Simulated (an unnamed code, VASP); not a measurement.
## TlBr in two plane-wave programs

Wanted: the spread between two codes on one cell, functional and k mesh. The cell is taken from a series of VASP runs on this material, whose earlier steps may have relaxed, scaled or displaced it; both programs get it as it stands.

Method: plane waves, with VASP 6.6.1 beside it; zone-centre phonons at PBE, in the unnamed code.

## 1. Set-up

Symmetry: Pm-3m, No. 221, cubic system. The conventional cell has a = 3.980 Å, b = 3.980 Å, c = 3.980 Å, α = 90.00°, β = 90.00°, γ = 90.00°. Tl has 8 Br at 3.45 Å nearest. Nearest to Br lie 8 Tl at 3.45 Å. Farther neighbours and most contacts between anions are not listed.

As a file:

```cif
data_structure
_symmetry_space_group_name_H-M 'P 1'
_symmetry_Int_Tables_number 1
_cell_length_a 3.9800
_cell_length_b 3.9800
_cell_length_c 3.9800
_cell_angle_alpha 90.000
_cell_angle_beta 90.000
_cell_angle_gamma 90.000
_cell_volume 63.04
loop_
_atom_site_label
_atom_site_type_symbol
_atom_site_fract_x
_atom_site_fract_y
_atom_site_fract_z
_atom_site_occupancy
Tl1 Tl 0.00000 0.00000 0.00000 1
Br2 Br 0.50000 0.50000 0.50000 1
```

## 2. The unnamed code: zone-centre phonons, PBE

The unnamed code runs on its default PAW (the set named soft_2) files.

Second derivatives magnify differences that forces hide, and they need a tight electronic threshold.

Input file input.yaml:

```yaml
crystal:
  lattice:
    - [3.98, 0.0, 0.0]
    - [0.0, 3.98, 0.0]
    - [0.0, 0.0, 3.98]
  atoms:
    - { symbol: Tl, position: [0.0, 0.0, 0.0] }
    - { symbol: Br, position: [0.5, 0.5, 0.5] }
hamiltonian:
  xc: pbe
  pseudopotentials: { kind: paw }
kpoints:
  mp_grid: { grid: [10, 10, 10] }
scf:
  occupations: { method: fixed }
phonons:
  method: dfpt
  qpoints: [[0, 0, 0]]
  dielectric: true
  rigid_motions: translations
```

Run with:

```console
$ dft run input.yaml --threads 4 --pin off --max-ram 9216MiB --backend cpu --events-out ev --progress --plain --runs-dir out
```

Numbers of over 12 decimals in the logs are rounded to 6 here.

The program printed:

```text
Engine: dft, aarch64-unknown-linux-gnu
Pseudopotentials: kind: paw
Pseudopotential: Tl, paw, valence charge 13, recommended cutoff 420 eV (normal), Tl.paw
Pseudopotential: Br, paw, valence charge 7, recommended cutoff 420 eV (normal), Br.paw
Functional definition: PBE
  parameter kappa = 0.804
  parameter beta = 0.066725
  exchange = pbe_x(kappa = kappa, mu = beta*pi^2/3)
  correlation = pbe_c(beta = beta)
Crystal: 2 atoms, lattice volume = 63.045 Å³
Basis set: ecut = 420 eV, 1237 PW (Γ), exchange–correlation on 54×54×54 points (8 copies of the dense FFT grid, shifted against one another)
Bands: 14, of which v1, the nominal top of the filled ones, is band 10 counted from 1 (9 counted from 0)
Symmetry: 48 space group operations
k-points: 126 of 1000 (irreducible under 8 space group operations, time reversal used)
Non-local potential: Tl, projectors of the file, l = 0: 2, l = 1: 2, l = 2: 2, l = 3: 1
Non-local potential: Br, projectors of the file, l = 0: 2, l = 1: 2, l = 2: 2
PAW form: soft (Blöchl's): semilocal exchange-correlation on the pseudo side does not see the compensation charge
PAW one-centre angular grid: Tl, 590 points (default); XC on 64 Gauss nodes
PAW one-centre angular grid: Br, 110 points (default); XC on 64 Gauss nodes
Initial density: superposition of atomic densities (neutral atoms: chi_scale 0, normalization atom), corrected by the library's trained network
Initial wavefunctions: pseudopotential atomic-orbital guess
Functional: x = pbe(κ = 0.804, μ = 0.219515), c = pbe(β = 0.066725)
SCF iter   1: F=—  HF=-14228.994961 eV  |F-HF|=—  |Δ(HF+E_count)|=         —  Δρ=5.62e-4  dr2=3.20e-4  ethr=1.77e-3  ⟨swp⟩=4.9  Hψ=8069  notcnv=0  defer=232
preconditioner: auto → Resta (q_TF=auto, 2.253 Å⁻¹)  ε∞=3.6  [insulator: Δε(μ)=1.850 eV  Ē_g=13.034 eV  n_scr=18 (ndim 8)  ℏωp=20.9 eV  f_vac=0.000  ε∞_Penn≈3.6]
SCF iter   2: F=—  HF=-14228.994162 eV  |F-HF|=—  |Δ(HF+E_count)|=   7.98e-4  Δρ=6.76e-4  dr2=6.22e-4  ethr=1.60e-6  ⟨swp⟩=3.2  Hψ=5257  notcnv=0  defer=243
SCF iter   3: F=—  HF=-14228.994073 eV  |F-HF|=—  |Δ(HF+E_count)|=   8.95e-5  Δρ=4.80e-4  dr2=3.20e-4  ethr=1.60e-6  ⟨swp⟩=1.0  Hψ=1764  notcnv=0  defer=225
SCF iter   4: F=—  HF=-14228.994015 eV  |F-HF|=—  |Δ(HF+E_count)|=   5.80e-5  Δρ=3.87e-4  dr2=1.99e-4  ethr=1.60e-6  ⟨swp⟩=1.0  Hψ=1764  notcnv=0  defer=75
SCF iter   5: F=—  HF=-14228.994024 eV  |F-HF|=—  |Δ(HF+E_count)|=   9.21e-6  Δρ=2.40e-4  dr2=8.29e-5  ethr=9.97e-7  ⟨swp⟩=1.5  Hψ=1850  notcnv=0  defer=139
SCF iter   6: F=—  HF=-14228.994048 eV  |F-HF|=—  |Δ(HF+E_count)|=   2.45e-5  Δρ=3.29e-4  dr2=1.49e-4  ethr=4.15e-7  ⟨swp⟩=1.0  Hψ=1764  notcnv=0  defer=14
SCF iter   7: F=—  HF=-14228.994043 eV  |F-HF|=—  |Δ(HF+E_count)|=   5.07e-6  Δρ=3.10e-4  dr2=1.32e-4  ethr=4.15e-7  ⟨swp⟩=1.0  Hψ=1764  notcnv=0  defer=10
SCF iter   8: F=—  HF=-14228.994027 eV  |F-HF|=—  |Δ(HF+E_count)|=   1.65e-5  Δρ=2.40e-4  dr2=7.94e-5  ethr=4.15e-7  ⟨swp⟩=1.0  Hψ=1764  notcnv=0
SCF iter   9: F=—  HF=-14228.994023 eV  |F-HF|=—  |Δ(HF+E_count)|=   3.41e-6  Δρ=2.23e-4  dr2=6.91e-5  ethr=3.97e-7  ⟨swp⟩=1.0  Hψ=1764  notcnv=0
SCF iter  10: F=—  HF=-14228.994009 eV  |F-HF|=—  |Δ(HF+E_count)|=   1.43e-5  Δρ=1.74e-4  dr2=3.44e-5  ethr=3.45e-7  ⟨swp⟩=1.0  Hψ=1765  notcnv=0
SCF iter  11: F=—  HF=-14228.994003 eV  |F-HF|=—  |Δ(HF+E_count)|=   6.42e-6  Δρ=1.88e-5  dr2=1.76e-7  ethr=1.72e-7  ⟨swp⟩=2.0  Hψ=2151  notcnv=0
SCF iter  12: F=—  HF=-14228.994003 eV  |F-HF|=—  |Δ(HF+E_count)|=   1.23e-7  Δρ=8.06e-6  dr2=2.40e-8  ethr=8.81e-10  ⟨swp⟩=2.2  Hψ=3027  notcnv=0
SCF iter  13: F=—  HF=-14228.994003 eV  |F-HF|=—  |Δ(HF+E_count)|=   8.18e-8  Δρ=1.81e-6  dr2=2.78e-9  ethr=1.20e-10  ⟨swp⟩=2.0  Hψ=2874  notcnv=0
SCF iter  14: F=-14228.994003 eV  HF=-14228.994003 eV  |F-HF|=9.46e-11  |Δ(HF+E_count)|=   2.99e-9  Δρ=3.10e-7  dr2=4.53e-11  ethr=1.00e-12  ⟨swp⟩=6.5  Hψ=12252  notcnv=0
SCF 1 converged in 14 iterations: F = -14228.994003 eV  dr2 = 4.53e-11
  greatest PAW one-centre occupation: 0.967 electrons in one spin orbital (limit 2), on the Tl atom at site 0 (counted from 0), in its partial waves of l = 2
DFPT response loops at Γ: preconditioner auto → none (the input reference at scf.mixing.eps_inf says where Resta's filter doesn't serve); β = 0.50; Broyden in place of MSR1
── the response to a field inside a basis, on 10×10×10 k-points: an SCF that follows is theirs, and a resumed run solves both again ──
Bands: 11, of which v1, the nominal top of the filled ones, is band 10 counted from 1 (9 counted from 0)
k-points: 35 of 1000
Initial density: handed on by an earlier stage of this run
Initial wavefunctions: pseudopotential atomic-orbital guess (no wavefunctions were taken with the density)
Eigensolver: Dense (35 Hₖ)
SCF iter   1: F=—  HF=-14228.992571 eV  |F-HF|=—  |Δ(HF+E_count)|=         —  Δρ=4.80e-5  dr2=2.83e-7  ethr=1.00e-1
preconditioner: auto → Resta (q_TF=auto, 2.253 Å⁻¹)  ε∞=4.7  [insulator: Δε(μ)=2.301 eV  Ē_g=10.865 eV  n_scr=18 (ndim 8)  ℏωp=20.9 eV  f_vac=0.000  ε∞_Penn≈4.7]
SCF iter   2: F=-14228.992573 eV  HF=-14228.992572 eV  |F-HF|=5.17e-7  |Δ(HF+E_count)|=   1.26e-6  Δρ=2.51e-5  dr2=7.40e-8  ethr=1.41e-9
SCF 1 converged in 2 iterations: F = -14228.992573 eV  dr2 = 7.40e-8
DFPT response loops at Γ: mixed as the last ones told, above
SCF converged after 14 iterations
Free energy (F): -14228.994003 eV
Harris-Foulkes:  -14228.994003 eV  (|F-HF|=9.46e-11)
Internal energy: -14228.994003 eV  (E = F + TS)
E sigma→0 (E₀):  -14228.994003 eV
Fermi energy:    5.155448 eV
--- Per-component energies (eV) ---
  E_band       = -41.559028
  E_kinetic    = 464.728239
  E_local      = -1221.566122  (includes V_loc(G=0)·N_el)
  E_nonlocal   = 388.123862
  E_hartree    = 426.822247
  E_xc         = -495.611313
  E_vxc        = -245.783175  (∫ρ·V_xc dr)
  E_paw        = -12408.540318  (= ΣΔE_a)
  E_vpaw       = -280.706398  (= ΣTr[D̂ρ^β])
  E_aug_tail   = 0.000033  (compensation charges beyond the density's cutoff)
  E_ewald      = -1382.950630
  E_smearing   = -0.000000  (= −TS)
  E_closure    = -0.000000  (closes the sum)
  Σ components = -14228.994003   (vs F -14228.994003, Δ=0.00e0)
--- Band table (eV; the first three rows and the last of 126) ---
  k-point 0: bands = [... 6 lower, 0.5103, 3.8465, 3.8465, 3.8465, 12.1625, 12.1625, 12.3811, 12.3811]
  k-point 1: bands = [... 6 lower, 0.4218, 3.8897, 3.8897, 3.9008, 11.2336, 12.2250, 12.2384, 12.2384]
  k-point 2: bands = [... 6 lower, 0.1930, 4.0067, 4.0067, 4.0834, 9.9058, 11.8672, 11.8672, 12.4074]
  k-point 125: bands = [... 6 lower, 2.4097, 3.2294, 3.2294, 3.2294, 7.2950, 7.2950, 7.2950, 17.9620]
--- Phonons (Γ-DFPT): 2 representative perturbations + reference, on 126 of 1000 k-points (Σ response iterations 6) ---
  k mesh reduced under 8 symmetry operations, with k and −k counted as one. Each operation leaves every solved perturbation unchanged. A smaller set is not considered because the run solves the response to a homogeneous field
  ASR residual: 2.486e-4 → 0.000e0 eV/Å²; symmetrization residual: 5.090e-5 eV/Å²
  ASR residual per site (eV/Å²): 2.49e-4 8.50e-5
  Γ frequencies (cm⁻¹): 0.00 0.00 0.00 36.97 36.97 36.97
  ε∞ (high-frequency dielectric tensor):
        6.042715    -0.000000     0.000000
       -0.000000     6.042715     0.000000
        0.000000     0.000000     6.042715
  ε⁰ (static dielectric tensor: ions relaxed, cell fixed):
       50.259320    -0.000000     0.000000
       -0.000000    50.259320     0.000000
        0.000000     0.000000    50.259320
  ε⁰ − ε∞ (ionic part):
       44.216605    -0.000000     0.000000
       -0.000000    44.216605     0.000000
        0.000000     0.000000    44.216605
  softest optical mode at Γ: 36.97 cm⁻¹; the repairs (sum rule, projections) moved no ω² at Γ by more than (1.17 cm⁻¹)²
  Born effective charges Z* (e; rows j = field, columns β = displacement):
    site 0:
         2.10908    0.00000    0.00000
        -0.00000    2.10908    0.00000
         0.00000    0.00000    2.10908
    site 1:
        -2.10908   -0.00000    0.00000
         0.00000   -2.10908    0.00000
         0.00000   -0.00000   -2.10908
  Z* charge neutrality: 1.571e-3 e pre-enforcement
  solved inside a basis spanned on kpoints, on 10×10×10 k-points, its susceptibility summed on 14×14×14: ε∞ is read to err by 1.8e-2, Z* by 1.5e-2 e (field_mesh: kpoints solves on kpoints); Z* is corrected for what the basis lacks
  optical modes at Γ without the LO–TO term, one row a degenerate level:
      ω (cm⁻¹)  modes    IR ((D/Å)²/amu)
         36.97      3             5.3594
  optical modes at Γ + LO–TO along q̂ = [1.0000, 0.0000, 0.0000]:
      ω (cm⁻¹)  modes    IR ((D/Å)²/amu)
         36.97      2             3.5729
        106.62      1             1.7865
  optical modes at Γ + LO–TO along q̂ = [0.0000, 1.0000, 0.0000]:
      ω (cm⁻¹)  modes    IR ((D/Å)²/amu)
         36.97      2             3.5729
        106.62      1             1.7865
  optical modes at Γ + LO–TO along q̂ = [0.0000, 0.0000, 1.0000]:
      ω (cm⁻¹)  modes    IR ((D/Å)²/amu)
         36.97      2             3.5729
        106.62      1             1.7865
--- Phonons (arbitrary-q DFPT): 1 explicit q-point ---
  q = [0, 0, 0] (of the zone-centre solve; hermiticity 3.52e-4, symmetrization 5.23e-12): -0.00 0.00 0.00 36.97 36.97 36.97
  sum rule: each row above includes the acoustic sum rule's correction from the zone centre's row sums; it moved no ω² by more than (0.58 cm⁻¹)²
```

Elapsed: 26 s, on 4 threads of Arm Neoverse V1, shared host; peak memory 0.71 GiB.

The column dr2 measures how far the density is from self-consistency, as an energy; F and HF (Harris–Foulkes) agree once it is small.

(Part 1 of 2 ends here.)

[Lines on the potential files, build, host, timing and source positions are cut from VASP's logs without a mark.]

[Logs are printed without paths, hosts, clocks, repeated set-up lines and the standing remarks that a program may print on its own settings, such as how far it seeks lower states.]

[Hosts, paths, dates, database ids (printed as entryN), source tags and the programs' standing remarks are cut or masked in the printed files.]
